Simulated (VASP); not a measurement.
# NaBeH3 in VASP: further runs

The runs below take NaBeH3 through single point, with PBEsol.

Everything below comes from runs of VASP 6.6.1. Logs are shortened: lines on timing, memory, paths and dates and some standing lists are left out, and cuts for length are marked.

### 1 The cell of the first run

Symmetry: Pm-3m, No. 221, cubic system. The conventional cell has a = 3.343 Å, b = 3.343 Å, c = 3.343 Å, α = 90.00°, β = 90.00°, γ = 90.00°. Within 3.1 Å of Na (site symmetry m-3m) lie 12 H at 2.36 Å and 8 Be at 2.90 Å. Within 2.2 Å of Be (site symmetry m-3m) lie 6 H at 1.67 Å. Within 2.2 Å of H (site symmetry 4/mmm) lie 2 Be at 1.67 Å.

### 2 Single point, PBEsol

The input, INCAR:

```
SYSTEM = NaBeH3
PREC = Accurate
ENCUT = 520
EDIFF = 1E-6
ISMEAR = 0
SIGMA = 0.01
LREAL = .FALSE.
LASPH = .TRUE.
NELM = 100
ALGO = Normal
ISIF = 2
LWAVE = .FALSE.
LCHARG = .FALSE.
GGA = PS
NBANDS = 14
```

The input, KPOINTS:

```
Automatic mesh
0
G
  7 7 7
  0 0 0
```

The input, POSCAR:

```
NaBeH3
1.0
    3.3428900000      0.0000000000      0.0000000000
    0.0000000000      3.3428900000      0.0000000000
    0.0000000000      0.0000000000      3.3428900000
Na Be H
1 1 3
Direct
    0.5000000000      0.5000000000      0.5000000000
    0.0000000000      0.0000000000      0.0000000000
    0.5000000000      0.0000000000      0.0000000000
    0.0000000000      0.5000000000      0.0000000000
    0.0000000000      0.0000000000      0.5000000000
```

Potentials or basis: VASP PAW PBE potentials, release 64 (Na_pv, Be, H).

Command:

```bash
$ cat potpaw_PBE.64/Na_pv/POTCAR potpaw_PBE.64/Be/POTCAR potpaw_PBE.64/H/POTCAR > POTCAR
$ mpirun -np 1 vasp_std > vasp.out
```

OUTCAR:

```text
SYSTEM = NaBeH3
   PREC = Accurate
   ENCUT = 520
   EDIFF = 1E-6
   ISMEAR = 0
   LREAL = .FALSE.
   LASPH = .TRUE.
   NELM = 100
   ISIF = 2
   GGA = PS

 ion  position               nearest neighbor table
   1  0.500  0.500  0.500-
   2  0.000  0.000  0.000-
   3  0.500  0.000  0.000-
   4  0.000  0.500  0.000-
   5  0.000  0.000  0.500-

  LATTYP: Found a simple cubic cell.
 ALAT       =     3.3428900000

  Lattice vectors:

 A1 = (   3.3428900000,   0.0000000000,   0.0000000000)
 A2 = (   0.0000000000,   3.3428900000,   0.0000000000)
 A3 = (   0.0000000000,   0.0000000000,   3.3428900000)

Analysis of symmetry for initial positions (statically):
=====================================================================
 Subroutine PRICEL returns:
 Original cell was already a primitive cell.

 Routine SETGRP: Setting up the symmetry group for a
 simple cubic supercell.

 Subroutine GETGRP returns: Found 48 space group operations
 (whereof 48 operations were pure point group operations)
 out of a pool of 48 trial point group operations.

The static configuration has the point symmetry O_h .

Analysis of symmetry for dynamics (positions and initial velocities):
=====================================================================
 Subroutine PRICEL returns:
 Original cell was already a primitive cell.

 Routine SETGRP: Setting up the symmetry group for a
 simple cubic supercell.

 Subroutine GETGRP returns: Found 48 space group operations
 (whereof 48 operations were pure point group operations)
 out of a pool of 48 trial point group operations.

The dynamic configuration has the point symmetry O_h .

 Subroutine INISYM returns: Found 48 space group operations
 (whereof 48 operations are pure point group operations),
 and found     1 'primitive' translations

----------------------------------------------------------------------------------------

                                     Primitive cell

  volume of cell :      37.3565

  direct lattice vectors                    reciprocal lattice vectors
     3.342890000  0.000000000  0.000000000     0.299142359  0.000000000  0.000000000
     0.000000000  3.342890000  0.000000000     0.000000000  0.299142359  0.000000000
     0.000000000  0.000000000  3.342890000     0.000000000  0.000000000  0.299142359

  length of vectors
     3.342890000  3.342890000  3.342890000     0.299142359  0.299142359  0.299142359

  position of ions in fractional coordinates (direct lattice)
     0.500000000  0.500000000  0.500000000
     0.000000000  0.000000000  0.000000000
     0.500000000  0.000000000  0.000000000
     0.000000000  0.500000000  0.000000000
     0.000000000  0.000000000  0.500000000

  ion indices of the primitive-cell ions
   primitive index   ion index
                 1           1
                 2           2
                 3           3
                 4           4
                 5           5

----------------------------------------------------------------------------------------

 KPOINTS: Automatic mesh

Automatic generation of k-mesh.
 Grid dimensions read from file:
 generate k-points for:    7    7    7

 Generating k-lattice:

  Cartesian coordinates                     Fractional coordinates (reciprocal lattice)
     0.042734623  0.000000000  0.000000000     0.142857143  0.000000000  0.000000000
     0.000000000  0.042734623  0.000000000     0.000000000  0.142857143  0.000000000
     0.000000000  0.000000000  0.042734623     0.000000000  0.000000000  0.142857143

  Length of vectors
     0.042734623  0.042734623  0.042734623

  Shift w.r.t. Gamma in fractional coordinates (k-lattice)
     0.000000000  0.000000000  0.000000000

 Subroutine IBZKPT returns following result:
 ===========================================

 Found     20 irreducible k-points:

 Following reciprocal coordinates:
            Coordinates               Weight
  0.000000  0.000000  0.000000      1.000000
  0.142857  0.000000  0.000000      6.000000
  0.285714  0.000000  0.000000      6.000000
  0.428571  0.000000  0.000000      6.000000
  0.142857  0.142857  0.000000     12.000000
  0.285714  0.142857  0.000000     24.000000
[... 12 lines left out ...]
  0.428571  0.428571  0.285714     24.000000
  0.428571  0.428571  0.428571      8.000000
   k-points           NKPTS =     20   k-points in BZ     NKDIM =     20   number of bands    NBANDS=     14
   number of dos      NEDOS =    301   number of ions     NIONS =      5
   total plane-waves  NPLWV =  21952
   dimension x,y,z NGX =    28 NGY =   28 NGZ =   28
   dimension x,y,z NGXF=    56 NGYF=   56 NGZF=   56
   ions per type =               1   1   3
   NGX,Y,Z   is equivalent  to a cutoff of  13.92, 13.92, 13.92 a.u.
   NGXF,Y,Z  is equivalent  to a cutoff of  27.85, 27.85, 27.85 a.u.
 SYSTEM =  NaBeH3
   PREC   = accura    normal or accurate (medium, high low for compatibility)
   ISTART =      0    job   : 0-new  1-cont  2-samecut
   ICHARG =      2    charge: 1-file 2-atom 10-const
   ISPIN  =      1    spin polarized calculation?
   LNONCOLLINEAR =      F non collinear calculations
   LSORBIT =      F    spin-orbit coupling
   LASPH  =      T    aspherical Exc in radial PAW
   ENCUT  =  520.0 eV  38.22 Ry    6.18 a.u.   6.22  6.22  6.22*2*pi/ulx,y,z
   NELM   =    100;   NELMIN=  2; NELMDL= -5     # of ELM steps
   EDIFF  = 0.1E-05   stopping-criterion for ELM
   LREAL  =      F    real-space projection
   EDIFFG = 0.1E-04   stopping-criterion for IOM
   NSW    =      0    number of steps for IOM
   IBRION =     -1    ionic relax: 0-MD 1-quasi-New 2-CG
   NFREE  =      0    steps in history (QN), initial steepest desc. (CG)
   ISIF   =      2    stress and relaxation
   ISYM   =      2    0-nonsym 1-usesym 2-fastsym
   POTIM  = 0.5000    time-step for ionic-motion
   TEBEG  =    0.0;   TEEND  =   0.0 temperature during run
   PSTRESS=    0.0 pullay stress
   NELECT =      12.0000    total number of electrons
   NUPDOWN=      -1.0000    fix difference up-down
   EMIN   =  10.00;   EMAX   =-10.00  energy-range for DOS
   EFERMI =   0.00;   METHOD = LEGACY
   ISMEAR =     0;   SIGMA  =   0.01  broadening in eV -4-tet -1-fermi 0-gaus
   EFERMI_NEDOS =   21; number of points for ismear=-14 and -15
   IALGO  =     38    algorithm
   IMIX   =      4    mixing-type and parameters
     AMIX     =   0.40;   BMIX     =  1.00
     AMIX_MAG =   1.60;   BMIX_MAG =  1.00
  volume/ion in A,a.u.               =       7.47        50.42
  Fermi-wavevector in a.u.,A,eV,Ry     =   1.121192  2.118745 17.103483  1.257071
  Thomas-Fermi vector in A             =   2.257843
   LORBIT       =      0    0 simple, 1 ext, 2 COOP (PROOUT), +10 PAW based schemes
   GGA     = PS    functional components
   LHFCALC =     F    Hartree Fock is set to
   AEXX    =    0.0000 exact exchange contribution
   IVDW    =     0    specifies the selected vdW correction
   LEPSILON=     F    determine dielectric tensor
   LRPA    =     F    only Hartree local field effects (RPA)
 non-spin polarized calculation
 Gauss-broadening in eV      SIGMA  =   0.01
  energy-cutoff  :      520.00
  volume of cell :       37.36
 maximum number of plane-waves:      1021
 NGX is ok and might be reduce to    28
   NGX = 13   NGY = 13   NGZ = 13

 number of electron      11.9999995 magnetization

 Free energy of the ion-electron system (eV)
  ---------------------------------------------------
  ext. energy  EPLUGINS =         0.00000000
  ---------------------------------------------------
  free energy    TOTEN  =       -15.66816630 eV

  energy without entropy =      -15.66816630  energy(sigma->0) =      -15.66816630

 E-fermi :   2.7359     XC(G=0):  -9.4716

 val. band max:        2.6758386442   @ k =   0.4286   0.0000   0.0000
 cond. band min:       3.8100722914   @ k =   0.4286   0.4286   0.4286
 fundamental gap:      1.1342336472
 Fermi energy:         2.7358575414

 k-point     1 :       0.0000    0.0000    0.0000
  band No.  band energies     occupation
      1     -21.0361      2.00000
      2     -21.0361      2.00000
      3     -21.0361      2.00000
      4      -7.0840      2.00000
      5       2.0142      2.00000
      6       2.0142      2.00000
      7       5.7536      0.00000
      8       5.7536      0.00000
      9       5.7536      0.00000
     10      12.3348      0.00000
     11      17.4128      0.00000
     12      17.4128      0.00000
     13      18.7672      0.00000
     14      18.7672      0.00000

 k-point     2 :       0.1429    0.0000    0.0000
  band No.  band energies     occupation
      1     -21.0514      2.00000
      2     -21.0347      2.00000
      3     -21.0347      2.00000
      4      -6.8506      2.00000
      5       0.6803      2.00000
      6       2.1312      2.00000
      7       5.9038      0.00000
      8       5.9038      0.00000
      9       7.1745      0.00000
     10      12.6667      0.00000
     11      15.6509      0.00000
     12      16.3095      0.00000
     13      16.9226      0.00000
     14      16.9226      0.00000

 k-point     3 :       0.2857    0.0000    0.0000
  band No.  band energies     occupation
      1     -21.0856      2.00000
      2     -21.0316      2.00000
      3     -21.0316      2.00000
      4      -6.1706      2.00000
      5      -1.3761      2.00000
      6       2.4171      2.00000
      7       6.2914      0.00000
      8       6.2914      0.00000
      9       9.2431      0.00000
     10      13.3708      0.00000
     11      13.5265      0.00000
     12      14.6591      0.00000
     13      14.6591      0.00000
     14      15.4700      0.00000
[... 256 lines left out ...]
 k-point    19 :       0.4286    0.4286    0.2857
  band No.  band energies     occupation
      1     -21.0900      2.00000
      2     -21.0891      2.00000
      3     -21.0627      2.00000
      4      -2.9038      2.00000
      5      -1.9945      2.00000
      6      -1.5409      2.00000
      7       4.6073      0.00000
      8       6.3796      0.00000
      9       8.2574      0.00000
     10       8.2595      0.00000
     11      14.7925      0.00000
     12      15.1442      0.00000
     13      17.7982      0.00000
     14      18.8247      0.00000

 k-point    20 :       0.4286    0.4286    0.4286
  band No.  band energies     occupation
      1     -21.0856      2.00000
      2     -21.0843      2.00000
      3     -21.0843      2.00000
      4      -2.3289      2.00000
      5      -1.7640      2.00000
      6      -1.7640      2.00000
      7       3.8101      0.00000
      8       6.8925      0.00000
      9       7.0611      0.00000
     10       7.0611      0.00000
     11      13.3297      0.00000
     12      18.0675      0.00000
     13      18.0675      0.00000
     14      19.0356      0.00000

------------------------ aborting loop because EDIFF is reached ----------------------------------------

  FORCE on cell =-STRESS in cart. coord.  units (eV):
  Direction    XX          YY          ZZ          XY          YZ          ZX
  --------------------------------------------------------------------------------------
  -------------------------------------------------------------------------------------
  Total       -0.2044479     -0.2044479     -0.2044479     -0.0000000      0.0000000     -0.0000000
  in kB       -8.7685328     -8.7685328     -8.7685328     -0.0000000      0.0000000     -0.0000000
  external PRESSURE =      -8.7685328 kB  Pullay stress =       0.0000000 kB

 VOLUME and BASIS-vectors are now :
 -----------------------------------------------------------------------------
  energy-cutoff  :      520.00
  volume of cell :       37.36
      direct lattice vectors                 reciprocal lattice vectors
     3.342890000  0.000000000  0.000000000     0.299142359  0.000000000  0.000000000
     0.000000000  3.342890000  0.000000000     0.000000000  0.299142359  0.000000000
     0.000000000  0.000000000  3.342890000     0.000000000  0.000000000  0.299142359

 POSITION                                       TOTAL-FORCE (eV/Angst)
 -----------------------------------------------------------------------------------
      1.67145      1.67145      1.67145         0.000000      0.000000      0.000000
      0.00000      0.00000      0.00000         0.000000      0.000000      0.000000
      1.67145      0.00000      0.00000         0.000000      0.000000      0.000000
      0.00000      1.67145      0.00000         0.000000      0.000000      0.000000
      0.00000      0.00000      1.67145         0.000000      0.000000      0.000000
 -----------------------------------------------------------------------------------
    total drift:                                0.000000      0.000000      0.000000

  FREE ENERGIE OF THE ION-ELECTRON SYSTEM (eV)
  ---------------------------------------------------
  free  energy   TOTEN  =       -15.6681663013 eV

  energy  without entropy=      -15.6681663013  energy(sigma->0) =      -15.66816630
```

Run time: 7.6 s. Hardware: 1 thread of Intel Xeon Platinum 8375C at 2.90GHz (Ice Lake), shared host; peak memory 0.15 GiB.

What came out:

```
Free energy            : -15.6682 eV
Pressure               : -0.9 GPa
Band gap on the k mesh : 1.13 eV, indirect (least direct gap 3.74 eV)
```

Levels at points of the mesh, in eV from the valence-band top:
```
           k point  band 4  band 5  band 6  band 7  band 8  band 9
(0.00, 0.00, 0.00)   -9.76   -0.66   -0.66    3.08    3.08    3.08
```

Caveat: the PAW data sets were made with another functional, which shifts forces and pressure a little.

(Part 1 of 2 ends here.)
